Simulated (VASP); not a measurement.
# Tb2GeO (Amm2) in VASP: notebook, part 2 of 2

VASP 6.6.1.

## Step 3: Single point, PBE

This run uses another cell than the first one, of 20.97 Å³/atom.

Contents of INCAR:

```
  ALGO = Normal
  EDIFF = 1E-6
  ENCUT = 600
  GGA = PE
  GGA_COMPAT = False
  ISIF = 2
  ISMEAR = 0
  LASPH = True
  LCHARG = False
  LMAXMIX = 6
  LREAL = False
  LWAVE = False
  NBANDS = 27
  NELM = 200
  PREC = Accurate
  SIGMA = 0.15
```

Contents of KPOINTS:

```
k-points
0
Gamma
  3 4 4
```

Contents of POSCAR:

```
Tb2GeO
1.0
    4.0339488322      0.0000000000      0.0000000000
    0.0000000000      1.6968969352      6.1276909850
    0.0000000000     -1.6968969352      6.1276909850
Tb Ge O
2 1 1
Direct
    0.5000000000      0.1738621348      0.1738621348
    0.0000000000      0.8914770624      0.8914770624
    0.0000000000      0.5865304692      0.5865304692
    0.5000000000      0.3481293536      0.3481293536
```

Potentials or basis: VASP PAW PBE potentials, release 64 (Tb_3, Ge_d, O), 4f in core.

The run is started by

```console
$ cat potpaw_PBE.64/Tb_3/POTCAR potpaw_PBE.64/Ge_d/POTCAR potpaw_PBE.64/O/POTCAR > POTCAR
$ mpirun -np 1 vasp_std > vasp.out
```

OUTCAR:

```text
EDIFF = 1E-6
   ENCUT = 600
   GGA = PE
   ISIF = 2
   ISMEAR = 0
   LASPH = True
   LREAL = False
   NELM = 200
   PREC = Accurate

 ion  position               nearest neighbor table
   1  0.500  0.174  0.174-   4 2.14   3 2.84   3 2.84   3 2.84   3 2.84   2 3.75   2 3.75   2 3.75
                             2 3.75
   2  0.000  0.891  0.891-   4 2.69   4 2.69   4 2.69   4 2.69   3 2.93   3 2.93   1 3.75   1 3.75
                             1 3.75   1 3.75
   3  0.000  0.587  0.587-   1 2.84   1 2.84   1 2.84   1 2.84   2 2.93   2 2.93
   4  0.500  0.348  0.348-   1 2.14   2 2.69   2 2.69   2 2.69   2 2.69

  LATTYP: Found a base centered orthorhombic cell.
 ALAT       =     3.3937938704
 B/A-ratio  =     3.6111155945
 C/A-ratio  =     1.1886251747

  Lattice vectors:

 A1 = (   0.0000000000,   1.6968969352,  -6.1276909850)
 A2 = (   0.0000000000,   1.6968969352,   6.1276909850)
 A3 = (   4.0339488322,   0.0000000000,   0.0000000000)

Analysis of symmetry for initial positions (statically):
=====================================================================
[... 164 lines left out ...]

 E-fermi :   4.5866     XC(G=0): -10.4389

 val. band max:        4.5722844646   @ k =   0.3333   0.2500   0.2500
 cond. band min:       4.6830476995   @ k =   0.0000  -0.2500   0.2500
 fundamental gap:      0.1107632350
 Fermi energy:         4.5866095775

 k-point     1 :       0.0000    0.0000    0.0000
  band No.  band energies     occupation
      1     -19.1022      2.00000
      2     -19.0935      2.00000
      3     -19.0591      2.00000
      4     -19.0482      2.00000
      5     -19.0313      2.00000
      6     -18.9386      2.00000
[... 409 lines left out ...]
     26       8.9844      0.00000
     27       9.2065      0.00000

------------------------ aborting loop because EDIFF is reached ----------------------------------------

  FORCE on cell =-STRESS in cart. coord.  units (eV):
  Direction    XX          YY          ZZ          XY          YZ          ZX
  --------------------------------------------------------------------------------------
  -------------------------------------------------------------------------------------
  Total       -0.0276712     -0.0316358      0.6553445      0.0000000      0.0000000      0.0000000
  in kB       -0.5284767     -0.6041952     12.5160578      0.0000000      0.0000000      0.0000000
  external PRESSURE =       3.7944619 kB  Pullay stress =       0.0000000 kB

 VOLUME and BASIS-vectors are now :
 -----------------------------------------------------------------------------
  energy-cutoff  :      600.00
  volume of cell :       83.89
      direct lattice vectors                 reciprocal lattice vectors
     4.033948832  0.000000000  0.000000000     0.247896055  0.000000000  0.000000000
     0.000000000  1.696896935  6.127690985     0.000000000  0.294655491  0.081596804
     0.000000000 -1.696896935  6.127690985     0.000000000 -0.294655491  0.081596804

 POSITION                                       TOTAL-FORCE (eV/Angst)
 -----------------------------------------------------------------------------------
      2.01697      0.00000      2.13075         0.000000      0.000000     -0.197450
      0.00000      0.00000     10.92539         0.000000      0.000000     -0.000358
      0.00000      0.00000      7.18815         0.000000      0.000000      0.000412
      2.01697      0.00000      4.26646         0.000000      0.000000      0.197396
 -----------------------------------------------------------------------------------
    total drift:                                0.000000     -0.000000      0.000644

  FREE ENERGIE OF THE ION-ELECTRON SYSTEM (eV)
  ---------------------------------------------------
  free  energy   TOTEN  =       -24.8311244337 eV

  energy  without entropy=      -24.8137927404  energy(sigma->0) =      -24.82245859
```

Run time: 26 s. Hardware: 1 thread of Intel Xeon 6975P-C (Granite Rapids), shared host; peak memory 0.31 GiB.

Results:

* Free energy: -24.8311 eV
* Pressure: 0.4 GPa
* Largest force: 0.197 eV/Å
* Band gap on the k mesh: zero (bands 19 and 20 overlap by 0.20 eV)

Forces in eV/Å, atoms in the order of the input:
```
Tb   0.000  0.000 -0.197
Tb   0.000  0.000  0.000
Ge   0.000  0.000  0.000
O    0.000  0.000  0.197
```

Stress tensor (GPa, compression positive):
```
-0.05  0.00  0.00
 0.00 -0.06  0.00
 0.00  0.00  1.25
```

Caveat: the k points lie up to 0.52 Å⁻¹ apart; spin-orbit coupling is left out, which moves the levels of the heavy elements; the 4f electrons are frozen in the core, so they carry no moment and show no levels; the run has no spin polarisation. With open d or f shells a metallic result of PBE can be an artefact of self-interaction; +U or a hybrid may open a gap.
